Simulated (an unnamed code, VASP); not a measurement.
# Ti3O (P-31c): VASP beside the unnamed code, part 2 of 2

Aim: how closely do two programs agree when they are given the same cell, functional and k mesh? The cell is taken from a series of runs on this material, whose earlier steps may have relaxed, scaled, displaced or heated it; both programs get it as it stands.

VASP 6.6.1 and the unnamed code.

So far: The starting structure; VASP: relaxation of cell and atoms, PBE.

### 3. The unnamed code: relaxation of cell and atoms, PBE

Level of this step: the unnamed code beside VASP: Kohn-Sham DFT, plane waves, PBE (unnamed code).

The unnamed code runs on its default PAW (the set named soft_2) files.

The same cell, functional, mesh and smearing now go to the unnamed code.

input.yaml reads:

```yaml
crystal:
  lattice:
    - [5.1373382, 0.0, 0.0]
    - [-2.5686691, 4.4490654, 0.0]
    - [0.0, 0.0, 9.4828916]
  atoms:
    - { symbol: Ti, position: [0.67200364, 0.00586071, 0.38296909] }
    - { symbol: Ti, position: [0.33385706, 0.32799636, 0.38296909] }
    - { symbol: Ti, position: [0.66614294, 0.99413929, 0.88296909] }
    - { symbol: Ti, position: [0.00586071, 0.67200364, 0.88296909] }
    - { symbol: Ti, position: [0.32799636, 0.33385706, 0.88296909] }
    - { symbol: Ti, position: [0.00586071, 0.33385706, 0.61703091] }
    - { symbol: Ti, position: [0.32799636, 0.99413929, 0.61703091] }
    - { symbol: Ti, position: [0.66614294, 0.67200364, 0.61703091] }
    - { symbol: Ti, position: [0.99413929, 0.66614294, 0.38296909] }
    - { symbol: Ti, position: [0.67200364, 0.66614294, 0.11703091] }
    - { symbol: Ti, position: [0.99413929, 0.32799636, 0.11703091] }
    - { symbol: Ti, position: [0.33385706, 0.00586071, 0.11703091] }
    - { symbol: O, position: [0.33333333, 0.66666667, 0.75] }
    - { symbol: O, position: [0.66666667, 0.33333333, 0.25] }
    - { symbol: O, position: [0.0, 0.0, 0.75] }
    - { symbol: O, position: [0.0, 0.0, 0.25] }
basis:
  ecutwfc: 420
  xc_grid: 2
hamiltonian:
  xc: pbe
kpoints:
  mp_grid: { grid: [9, 9, 4] }
scf:
  occupations: { method: fermi_dirac, width: 0.05 }
  max_iter: 150
output:
  forces: true
  stress: true
relax:
  f_tol: 0.01
  max_steps: 60
  cell: {}
checkpoint:
  write: "../pbe.run"
  compress: false
  write_wavefunctions: false
  write_every: 100000
```

The run is started by

```bash
$ dft run input.yaml --threads 4 --pin off --max-ram 5652MiB --backend cpu --events-out ev --progress --plain --runs-dir out
```

Numbers of over 12 decimals in the logs are rounded to 6 here.

What it wrote:

```text
Engine: dft, x86_64-unknown-linux-gnu
Pseudopotentials: kind: paw
Pseudopotential: Ti, paw, valence charge 12, recommended cutoff 420 eV (normal), Ti.paw
Pseudopotential: O, paw, valence charge 6, recommended cutoff 420 eV (normal), O.paw
Functional definition: PBE
  parameter kappa = 0.804
  parameter beta = 0.066725
  exchange = pbe_x(kappa = kappa, mu = beta*pi^2/3)
  correlation = pbe_c(beta = beta)
Crystal: 16 atoms, lattice volume = 216.744 Å³
Basis set: ecut = 420 eV, 4249 PW (Γ), exchange–correlation on 72×72×128 points (8 copies of the dense FFT grid, shifted against one another)
Bands: 101, of which v1, the nominal top of the filled ones, is band 84 counted from 1 (83 counted from 0)
Symmetry: 12 space group operations
Space group: P-31c (ITA 163), of the structure as read, at distance tolerance 6.0e-5 Å
k-points: 43 of 324
Non-local potential: Ti, projectors of the file, l = 0: 3, l = 1: 2, l = 2: 3, l = 3: 1
Non-local potential: O, projectors of the file, l = 0: 2, l = 1: 2, l = 2: 1
PAW form: soft (Blöchl's): semilocal exchange-correlation on the pseudo side does not see the compensation charge
PAW one-centre angular grid: Ti, 590 points (default); XC on 64 Gauss nodes
PAW one-centre angular grid: O, 110 points (default); XC on 64 Gauss nodes
Initial density: superposition of atomic densities (neutral atoms: chi_scale 0, normalization atom), corrected by the library's trained network
Initial wavefunctions: pseudopotential atomic-orbital guess
Functional: x = pbe(κ = 0.804, μ = 0.219515), c = pbe(β = 0.066725)
SCF iter   1: F=—  HF=-32278.263721 eV  |F-HF|=—  |Δ(HF+E_count)|=         —  Δρ=6.99e-3  dr2=9.04e-2  ethr=1.77e-3  ⟨swp⟩=7.1  Hψ=17408  notcnv=0  defer=1
preconditioner: auto → Kerker (q_TF=auto, 2.615 Å⁻¹)  [metal: Δε(μ)=0.008 eV  Ē_g=6.557 eV  σ=0.050 eV  W_gap=0.04  n_scr=66 (ndim 8)  ℏωp=21.4 eV  f_vac=0.000  D(μ)=8.56/eV (n_scr^D=68)]
SCF iter   2: F=—  HF=-32278.251222 eV  |F-HF|=—  |Δ(HF+E_count)|=   1.25e-2  Δρ=3.35e-3  dr2=2.36e-2  ethr=5.38e-5  ⟨swp⟩=2.0  Hψ=6495  notcnv=0  defer=9
SCF iter   3: F=—  HF=-32278.248535 eV  |F-HF|=—  |Δ(HF+E_count)|=   2.69e-3  Δρ=1.01e-3  dr2=3.43e-3  ethr=1.41e-5  ⟨swp⟩=2.0  Hψ=5117  notcnv=0  defer=9
SCF iter   4: F=—  HF=-32278.247940 eV  |F-HF|=—  |Δ(HF+E_count)|=   5.96e-4  Δρ=2.40e-4  dr2=1.87e-4  ethr=2.04e-6  ⟨swp⟩=2.0  Hψ=5668  notcnv=0  defer=9
SCF iter   5: F=—  HF=-32278.247901 eV  |F-HF|=—  |Δ(HF+E_count)|=   3.92e-5  Δρ=7.31e-5  dr2=1.25e-5  ethr=1.12e-7  ⟨swp⟩=2.0  Hψ=5458  notcnv=0  defer=9
SCF iter   6: F=—  HF=-32278.247545 eV  |F-HF|=—  |Δ(HF+E_count)|=   3.56e-4  Δρ=1.98e-5  dr2=7.95e-7  ethr=7.43e-9  ⟨swp⟩=3.0  Hψ=8049  notcnv=0  defer=12
SCF iter   7: F=-32278.247545 eV  HF=-32278.247545 eV  |F-HF|=5.81e-8  |Δ(HF+E_count)|=   1.08e-7  Δρ=5.99e-6  dr2=8.58e-8  ethr=5.95e-11  ⟨swp⟩=4.5  Hψ=12792  notcnv=0
SCF 1 converged in 7 iterations: F = -32278.247545 eV  dr2 = 8.58e-8
  greatest PAW one-centre occupation: 0.999 electrons in one spin orbital (limit 2), on the Ti atom at site 11 (counted from 0), in its partial waves of l = 0
relax step   1: F+E_penalty+E_count = -32278.24754450 eV  Δ(F+E_penalty+E_count) = +0.000e0 eV  max|allowed force component| = 9.324e-2 eV/Å  Δτ_max = 0.0000 Å  P = +1.494 GPa  Ω = 216.744 Å³  (7 SCF iters, dr2 threshold 1.00e-7 eV, accepted)
[...]
relax step   6: F+E_penalty+E_count = -32278.26117231 eV  Δ(F+E_penalty+E_count) = +6.785e-5 eV  max|allowed force component| = 3.803e-4 eV/Å  Δτ_max = 0.0002 Å  P = +0.003 GPa  Ω = 218.830 Å³  energy of the carried Pulay correction = -8.175e-5 eV  (6 SCF iters, dr2 threshold 7.78e-9 eV, accepted)
[...]
relax step   7: F+E_penalty+E_count = -32278.26123544 eV  Δ(F+E_penalty+E_count) = -6.313e-5 eV  max|allowed force component| = 3.831e-4 eV/Å  Δτ_max = 0.0000 Å  P = +0.004 GPa  Ω = 218.830 Å³  stress off target by 7.77e-3 GPa  SCF on the basis re-selected at this cell (its energy is not comparable with the rows above)  (8 SCF iters)
basis re-selected at this cell: Δ(F+E_penalty+E_count) = -6.313e-5 eV, ΔP = +0.000 GPa vs the last step (what re-selecting the basis moved, of the pressure what is left beyond the Pulay correction that the steps carried, after the strain that the cell walked since its last selection, with what the two solves' SCF thresholds leave and, on support functions, any second-order correction that the steps lacked; it is no m [...]
SCF converged after 8 iterations
Free energy (F): -32278.261235 eV
Harris-Foulkes:  -32278.261235 eV  (|F-HF|=7.28e-12)
Internal energy: -32278.187815 eV  (E = F + TS)
E sigma→0 (E₀):  -32278.224525 eV
Entropy (-TS):   -0.073421 eV (-4.589 meV/atom)
Fermi energy:    14.249157 eV
--- Per-component energies (eV) ---
  E_band       = -1745.143241
  E_kinetic    = 3979.523042
  E_local      = -10697.054267  (includes V_loc(G=0)·N_el)
  E_nonlocal   = 282.823945
  E_hartree    = 4364.011377
  E_xc         = -1471.198756
  E_vxc        = -1849.190847  (∫ρ·V_xc dr)
  E_paw        = -13201.431446  (= ΣΔE_a)
  E_vpaw       = -2189.278753  (= ΣTr[D̂ρ^β])
  E_aug_tail   = 0.010888  (compensation charges beyond the density's cutoff)
  E_ewald      = -15534.872598
  E_smearing   = -0.073421  (= −TS)
  E_closure    = 0.000000  (closes the sum)
  Σ components = -32278.261235   (vs F -32278.261235, Δ=0.00e0)
--- Forces (eV/Å), atoms counted from 1 ---
  atom   1  Ti     0.00008642    -0.00038307     0.00037201
  atom   2  Ti    -0.00037496     0.00011669     0.00037201
  atom   3  Ti     0.00008642     0.00038307     0.00037201
  atom   4  Ti    -0.00037496    -0.00011669     0.00037201
  atom   5  Ti     0.00028854    -0.00026638     0.00037201
  atom   6  Ti    -0.00028854    -0.00026638    -0.00037201
  atom   7  Ti    -0.00008642     0.00038307    -0.00037201
  atom   8  Ti     0.00037496    -0.00011669    -0.00037201
  atom   9  Ti     0.00028854     0.00026638     0.00037201
  atom  10  Ti    -0.00028854     0.00026638    -0.00037201
  atom  11  Ti     0.00037496     0.00011669    -0.00037201
  atom  12  Ti    -0.00008642    -0.00038307    -0.00037201
  atom  13  O      0.00000000     0.00000000     0.00000000
  atom  14  O      0.00000000    -0.00000000     0.00000000
  atom  15  O     -0.00000000     0.00000000    -0.00000000
  atom  16  O     -0.00000000     0.00000000     0.00000000
  max |Σ_I F_I| component: 3.91e-17 eV/Å
--- Stress (GPa, compression-positive) ---
        0.001653      -0.000000       0.000000
        0.000000       0.001653       0.000000
        0.000000       0.000000       0.007774
  P = ⅓ Tr σ = 0.0037 GPa (0.037 kbar)
--- Relaxed structure (5 steps of the walk, 5 accepted, 2 SCFs on fresh bases) ---
  F+E_penalty+E_count = -32278.26123544 eV   max|allowed force component| = 3.831e-4 eV/Å   (the final SCF, on the basis selected at the relaxed cell)
  cell:  # Å, volume = 218.8297 Å³
    - [5.157270, 0, 0]
    - [-2.578635, 4.466327, 0]
    - [0, 0, 9.500266]
  atoms:
    - { symbol: Ti, position: [0.672013, 0.0058404, 0.382219] }
    - { symbol: Ti, position: [0.333827, 0.327987, 0.382219] }
    - { symbol: Ti, position: [0.666173, 0.994160, 0.882219] }
    - { symbol: Ti, position: [0.0058404, 0.672013, 0.882219] }
    - { symbol: Ti, position: [0.327987, 0.333827, 0.882219] }
    - { symbol: Ti, position: [0.0058404, 0.333827, 0.617781] }
    - { symbol: Ti, position: [0.327987, 0.994160, 0.617781] }
    - { symbol: Ti, position: [0.666173, 0.672013, 0.617781] }
    - { symbol: Ti, position: [0.994160, 0.666173, 0.382219] }
    - { symbol: Ti, position: [0.672013, 0.666173, 0.117781] }
    - { symbol: Ti, position: [0.994160, 0.327987, 0.117781] }
    - { symbol: Ti, position: [0.333827, 0.0058404, 0.117781] }
    - { symbol: O, position: [0.333333, 0.666667, 0.75] }
    - { symbol: O, position: [0.666667, 0.333333, 0.25] }
    - { symbol: O, position: [0, 0, 0.75] }
    - { symbol: O, position: [0, 0, 0.25] }
```

Elapsed: 52 s, on 4 threads of Intel Xeon Platinum 8488C (Sapphire Rapids), shared host; peak memory 1.4 GiB.

The column dr2 measures how far the density is from self-consistency, as an energy; F and HF (Harris–Foulkes) agree once it is small.

### 4. Differences

Known differences besides the potentials themselves: the cutoff is 420 eV in the unnamed code and 600 eV in VASP; the unnamed code adds a Pulay correction to the stress that steers its cell, VASP none. Total energies have different zeros and are not compared.

Compared:

```csv
quantity,unnamed code,VASP,difference
volume (Å³),218.83,218.85,-0.01 %
"edge a after relaxation, in the typed setting (Å)",5.157,5.156,+0.02 %
"edge c after relaxation, in the typed setting (Å)",9.500,9.505,-0.05 %
```

### 5. Results

```
difference in edge c after relaxation, in the typed setting (relaxation of cell and atoms, PBE) : -0.052 %
```

What this shows: The difference in edge c after relaxation, in the typed setting is -0.052 % (relaxation of cell and atoms, PBE), within the 1.2 % picked in this series as the mark of a large difference, as far as the stopping tolerances let one tell. Such differences can come from data sets, numerical settings and the points named under the comparisons, not from the functional's error against experiment.

[Lines on the potential files, build, host, timing and source positions are cut from VASP's logs without a mark.]

[Logs are printed without paths, hosts, clocks, repeated set-up lines and the standing remarks that a program may print on its own settings, such as how far it seeks lower states.]

[Hosts, paths, dates, database ids (printed as entryN), source tags and the programs' standing remarks are cut or masked in the printed files.]

[VASP runs that did not converge can be left out without a line of their own.]
